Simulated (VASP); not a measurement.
# YGe (Cmcm) in VASP: single point with PBEsol

Aim: the single point of YGe with PBEsol.

All numbers are computed with VASP 6.6.1; they aren't measurements. Logs are shortened: lines on timing, memory, paths and dates and some standing lists are left out, and cuts for length are marked.

## Step 1: The cell of the first run

Symmetry: Cmcm, No. 63, orthorhombic system. Conventional cell: a = 4.283 Å, b = 10.724 Å, c = 3.955 Å, α = 90.00°, β = 90.00°, γ = 90.00°. Within 4.0 Å of Y (site symmetry m2m) lie 7 Ge at 2.97 to 3.21 Å and 8 Y at 3.57 to 3.95 Å. Ge (site symmetry m2m) has 2 Ge at 2.68 Å and 7 Y at 2.97 to 3.21 Å within 3.5 Å.

## Step 2: Single point, PBEsol

File INCAR:

```
SYSTEM = YGe
PREC = Accurate ; ENCUT = 520
EDIFF = 1E-7 ; ISMEAR = 1
SIGMA = 0.1 ; LREAL = .FALSE.
LASPH = .TRUE. ; NELM = 80
ALGO = Normal ; ISIF = 2
LWAVE = .FALSE. ; LCHARG = .TRUE.
GGA = PS ; LELF = .TRUE.
LVHAR = .TRUE. ; NBANDS = 33
```

File KPOINTS:

```
Automatic mesh
0
G
  7 7 7
  0 0 0
```

File POSCAR:

```
YGe
1.0
    5.7739300000      0.0000000000      0.0000000000
   -4.1857294375      3.9771769788      0.0000000000
    0.0000000000      0.0000000000      3.9545990000
Y Ge
2 2
Direct
    0.1386060000      0.8613940000      0.2500000000
    0.8613940000      0.1386060000      0.7500000000
    0.4156180000      0.5843820000      0.2500000000
    0.5843820000      0.4156180000      0.7500000000
```

Potentials or basis: VASP PAW PBE potentials, release 64 (Y_sv, Ge_d).

Run with:

```
$ cat potpaw_PBE.64/Y_sv/POTCAR potpaw_PBE.64/Ge_d/POTCAR > POTCAR
$ mpirun -np 1 vasp_std > vasp.out
```

OUTCAR:

```text
SYSTEM = YGe
   PREC = Accurate
   ENCUT = 520
   EDIFF = 1E-7
   ISMEAR = 1
   LREAL = .FALSE.
   LASPH = .TRUE.
   NELM = 80
   ISIF = 2
   GGA = PS

 ion  position               nearest neighbor table
   1  0.139  0.861  0.250-   3 2.97   4 2.97   4 2.97   4 2.97   4 2.97   3 3.21   3 3.21   2 3.57
                             2 3.57   2 3.77   2 3.77   2 3.77   2 3.77
   2  0.861  0.139  0.750-   4 2.97   3 2.97   3 2.97   3 2.97   3 2.97   4 3.21   4 3.21   1 3.57
                             1 3.57   1 3.77   1 3.77   1 3.77   1 3.77
   3  0.416  0.584  0.250-   4 2.68   4 2.68   1 2.97   2 2.97   2 2.97   2 2.97   2 2.97   1 3.21
                             1 3.21
   4  0.584  0.416  0.750-   3 2.68   3 2.68   2 2.97   1 2.97   1 2.97   1 2.97   1 2.97   2 3.21
                             2 3.21

  LATTYP: Found a base centered orthorhombic cell.
 ALAT       =     4.2825597191
 B/A-ratio  =     2.5042032302
 C/A-ratio  =     0.9234194639

  Lattice vectors:

 A1 = (   5.7739300000,   0.0000000000,   0.0000000000)
 A2 = (  -4.1857294375,   3.9771769788,   0.0000000000)
 A3 = (   0.0000000000,   0.0000000000,   3.9545990000)

Analysis of symmetry for initial positions (statically):
=====================================================================
 Subroutine PRICEL returns:
 Original cell was already a primitive cell.

 Routine SETGRP: Setting up the symmetry group for a
 base centered orthorhombic supercell.

 Subroutine GETGRP returns: Found  8 space group operations
 (whereof  4 operations were pure point group operations)
 out of a pool of  8 trial point group operations.

The static configuration has the point symmetry C_2h.
 The point group associated with its full space group is D_2h.

Analysis of symmetry for dynamics (positions and initial velocities):
=====================================================================
 Subroutine PRICEL returns:
 Original cell was already a primitive cell.

 Routine SETGRP: Setting up the symmetry group for a
 base centered orthorhombic supercell.

 Subroutine GETGRP returns: Found  8 space group operations
 (whereof  4 operations were pure point group operations)
 out of a pool of  8 trial point group operations.

The dynamic configuration has the point symmetry C_2h.
 The point group associated with its full space group is D_2h.

 Subroutine INISYM returns: Found  8 space group operations
 (whereof  4 operations are pure point group operations),
 and found     1 'primitive' translations

----------------------------------------------------------------------------------------

                                     Primitive cell

  volume of cell :      90.8132

  direct lattice vectors                    reciprocal lattice vectors
     5.773930000  0.000000000  0.000000000     0.173192262  0.182273999  0.000000000
    -4.185729438  3.977176979  0.000000000     0.000000000  0.251434624  0.000000000
     0.000000000  0.000000000  3.954599000     0.000000000  0.000000000  0.252870139

  length of vectors
     5.773930000  5.773930000  3.954599000     0.251434624  0.251434624  0.252870139

  position of ions in fractional coordinates (direct lattice)
     0.138606000  0.861394000  0.250000000
     0.861394000  0.138606000  0.750000000
     0.415618000  0.584382000  0.250000000
     0.584382000  0.415618000  0.750000000

  ion indices of the primitive-cell ions
   primitive index   ion index
                 1           1
                 2           2
                 3           3
                 4           4

----------------------------------------------------------------------------------------

 KPOINTS: Automatic mesh

Automatic generation of k-mesh.
 Grid dimensions read from file:
 generate k-points for:    7    7    7

 Generating k-lattice:

  Cartesian coordinates                     Fractional coordinates (reciprocal lattice)
     0.024741752  0.026039143  0.000000000     0.142857143  0.000000000  0.000000000
     0.000000000  0.035919232  0.000000000     0.000000000  0.142857143  0.000000000
     0.000000000  0.000000000  0.036124306     0.000000000  0.000000000  0.142857143

  Length of vectors
     0.035919232  0.035919232  0.036124306

  Shift w.r.t. Gamma in fractional coordinates (k-lattice)
     0.000000000  0.000000000  0.000000000

 Subroutine IBZKPT returns following result:
 ===========================================

 Found     64 irreducible k-points:

 Following reciprocal coordinates:
            Coordinates               Weight
  0.000000  0.000000  0.000000      1.000000
  0.142857 -0.000000  0.000000      4.000000
  0.285714 -0.000000  0.000000      4.000000
  0.428571  0.000000  0.000000      4.000000
  0.142857  0.142857  0.000000      2.000000
  0.285714  0.142857  0.000000      4.000000
[... 16 lines left out ...]
  0.428571  0.142857  0.142857      8.000000
 -0.428571  0.142857  0.142857      8.000000
 [... further k-points ...]
   k-points           NKPTS =     64   k-points in BZ     NKDIM =     64   number of bands    NBANDS=     33
   number of dos      NEDOS =    301   number of ions     NIONS =      4
   total plane-waves  NPLWV =  69120
   dimension x,y,z NGX =    48 NGY =   48 NGZ =   30
   dimension x,y,z NGXF=    96 NGYF=   96 NGZF=   60
   ions per type =               2   2
   NGX,Y,Z   is equivalent  to a cutoff of  13.82, 13.82, 12.61 a.u.
   NGXF,Y,Z  is equivalent  to a cutoff of  27.64, 27.64, 25.22 a.u.
 SYSTEM =  YGe
   PREC   = accura    normal or accurate (medium, high low for compatibility)
   ISTART =      0    job   : 0-new  1-cont  2-samecut
   ICHARG =      2    charge: 1-file 2-atom 10-const
   ISPIN  =      1    spin polarized calculation?
   LNONCOLLINEAR =      F non collinear calculations
   LSORBIT =      F    spin-orbit coupling
   LASPH  =      T    aspherical Exc in radial PAW
   ENCUT  =  520.0 eV  38.22 Ry    6.18 a.u.  10.74 10.74  7.35*2*pi/ulx,y,z
   NELM   =     80;   NELMIN=  2; NELMDL= -5     # of ELM steps
   EDIFF  = 0.1E-06   stopping-criterion for ELM
   LREAL  =      F    real-space projection
   EDIFFG = 0.1E-05   stopping-criterion for IOM
   NSW    =      0    number of steps for IOM
   IBRION =     -1    ionic relax: 0-MD 1-quasi-New 2-CG
   NFREE  =      0    steps in history (QN), initial steepest desc. (CG)
   ISIF   =      2    stress and relaxation
   ISYM   =      2    0-nonsym 1-usesym 2-fastsym
   POTIM  = 0.5000    time-step for ionic-motion
   TEBEG  =    0.0;   TEEND  =   0.0 temperature during run
   PSTRESS=    0.0 pullay stress
   NELECT =      50.0000    total number of electrons
   NUPDOWN=      -1.0000    fix difference up-down
   EMIN   =  10.00;   EMAX   =-10.00  energy-range for DOS
   EFERMI =   0.00;   METHOD = LEGACY
   ISMEAR =     1;   SIGMA  =   0.10  broadening in eV -4-tet -1-fermi 0-gaus
   EFERMI_NEDOS =   21; number of points for ismear=-14 and -15
   IALGO  =     38    algorithm
   IMIX   =      4    mixing-type and parameters
     AMIX     =   0.40;   BMIX     =  1.00
     AMIX_MAG =   1.60;   BMIX_MAG =  1.00
  volume/ion in A,a.u.               =      22.70       153.21
  Fermi-wavevector in a.u.,A,eV,Ry     =   1.341782  2.535600 24.495632  1.800378
  Thomas-Fermi vector in A             =   2.469988
   LORBIT       =      0    0 simple, 1 ext, 2 COOP (PROOUT), +10 PAW based schemes
   GGA     = PS    functional components
   LHFCALC =     F    Hartree Fock is set to
   AEXX    =    0.0000 exact exchange contribution
   IVDW    =     0    specifies the selected vdW correction
   LEPSILON=     F    determine dielectric tensor
   LRPA    =     F    only Hartree local field effects (RPA)
 non-spin polarized calculation
 Methfessel and Paxton  Order N= 1 SIGMA  =   0.10
  energy-cutoff  :      520.00
  volume of cell :       90.81
 maximum number of plane-waves:      2462
 NGX is ok and might be reduce to    48
   NGX = 21   NGY = 21   NGZ = 15

 number of electron      50.0000007 magnetization

 Free energy of the ion-electron system (eV)
  ---------------------------------------------------
  ext. energy  EPLUGINS =         0.00000000
  ---------------------------------------------------
  free energy    TOTEN  =       -27.37197216 eV

  energy without entropy =      -27.37206199  energy(sigma->0) =      -27.37200210

 E-fermi :   5.0275     XC(G=0): -10.7734

 val. band max:        5.0166014337   @ k =  -0.2857   0.1429   0.1429
 cond. band min:       5.0428025092   @ k =   0.0000   0.0000   0.1429
 fundamental gap:      0.0262010754
 Fermi energy:         5.0275075429

 k-point     1 :       0.0000    0.0000    0.0000
  band No.  band energies     occupation
      1     -37.3316      2.00000
      2     -37.2825      2.00000
      3     -19.2219      2.00000
      4     -19.1812      2.00000
      5     -19.1220      2.00000
      6     -19.1106      2.00000
[... 25 lines left out ...]
     32       8.0235      0.00000
     33       8.5925      0.00000

 k-point     2 :       0.1429   -0.0000    0.0000
  band No.  band energies     occupation
      1     -37.3293      2.00000
      2     -37.2838      2.00000
      3     -19.2216      2.00000
      4     -19.1845      2.00000
      5     -19.1261      2.00000
      6     -19.1096      2.00000
[... 25 lines left out ...]
     32       8.6538      0.00000
     33       9.1451      0.00000

 k-point     3 :       0.2857   -0.0000    0.0000
  band No.  band energies     occupation
      1     -37.3235      2.00000
      2     -37.2874      2.00000
      3     -19.2210      2.00000
      4     -19.1914      2.00000
      5     -19.1350      2.00000
      6     -19.1074      2.00000
[... 25 lines left out ...]
     32       9.5716      0.00000
     33      10.0409      0.00000

 k-point     4 :       0.4286    0.0000    0.0000
  band No.  band energies     occupation
      1     -37.3176      2.00000
      2     -37.2915      2.00000
      3     -19.2205      2.00000
      4     -19.1964      2.00000
      5     -19.1421      2.00000
      6     -19.1054      2.00000
[... 673 lines left out ...]
     32       9.6902      0.00000
     33       9.9605      0.00000

 k-point    23 :       0.4286    0.1429    0.1429
  band No.  band energies     occupation
      1     -37.3130      2.00000
      2     -37.2937      2.00000
      3     -19.2162      2.00000
      4     -19.1893      2.00000
      5     -19.1387      2.00000
      6     -19.1137      2.00000
[... 25 lines left out ...]
     32       9.3105      0.00000
     33       9.8173      0.00000

 k-point    24 :      -0.4286    0.1429    0.1429
  band No.  band energies     occupation
      1     -37.3158      2.00000
      2     -37.2926      2.00000
      3     -19.2159      2.00000
      4     -19.1876      2.00000
      5     -19.1349      2.00000
      6     -19.1104      2.00000
[... 25 lines left out ...]
     32       9.2127      0.00000
     33       9.8761      0.00000

 [... further k-points ...]
[... 5 lines left out ...]
  --------------------------------------------------------------------------------------
  -------------------------------------------------------------------------------------
  Total       -1.5220640     -1.5016136     -1.2524444      0.0097157      0.0000000     -0.0000000
  in kB      -26.8531115    -26.4923137    -22.0963299      0.1714106      0.0000000     -0.0000000
  external PRESSURE =     -25.1472517 kB  Pullay stress =       0.0000000 kB

 VOLUME and BASIS-vectors are now :
 -----------------------------------------------------------------------------
  energy-cutoff  :      520.00
  volume of cell :       90.81
      direct lattice vectors                 reciprocal lattice vectors
     5.773930000  0.000000000  0.000000000     0.173192262  0.182273999  0.000000000
    -4.185729438  3.977176979  0.000000000     0.000000000  0.251434624  0.000000000
     0.000000000  0.000000000  3.954599000     0.000000000  0.000000000  0.252870139

 POSITION                                       TOTAL-FORCE (eV/Angst)
 -----------------------------------------------------------------------------------
     -2.80526      3.42592      0.98865        -0.038028      0.015186     -0.000000
      4.39346      0.55126      2.96595         0.038028     -0.015186     -0.000000
     -0.04632      2.32419      0.98865        -0.040414      0.016139      0.000000
      1.63452      1.65299      2.96595         0.040414     -0.016139     -0.000000
 -----------------------------------------------------------------------------------
    total drift:                               -0.000000     -0.000000     -0.000000

  FREE ENERGIE OF THE ION-ELECTRON SYSTEM (eV)
  ---------------------------------------------------
  free  energy   TOTEN  =       -27.3719721593 eV

  energy  without entropy=      -27.3720619875  energy(sigma->0) =      -27.37200210
```

It took 6.2 min on 1 thread of AMD EPYC 7R13 (Zen 3), shared host; peak memory 0.34 GiB.

Results:

```
Free energy            : -27.3720 eV
Pressure               : -2.5 GPa
Largest force          : 0.044 eV/Å
Band gap on the k mesh : zero (bands 25 and 26 overlap by 1.39 eV)
```

Forces in eV/Å, atoms in the order of the input:
```
Y   -0.038  0.015  0.000
Y    0.038 -0.015  0.000
Ge  -0.040  0.016  0.000
Ge   0.040 -0.016  0.000
```

Levels at points of the mesh, in eV from the Fermi level:
```
           k point  band 21  band 22  band 23  band 24  band 25  band 26  band 27  band 28  band 29  band 30
(0.00, 0.00, 0.00)    -2.83    -1.93    -1.23    -0.97     0.30     0.58     1.42     2.52     2.78     2.79
```

Caveat: the PAW data sets were made with another functional, which shifts forces and pressure a little.
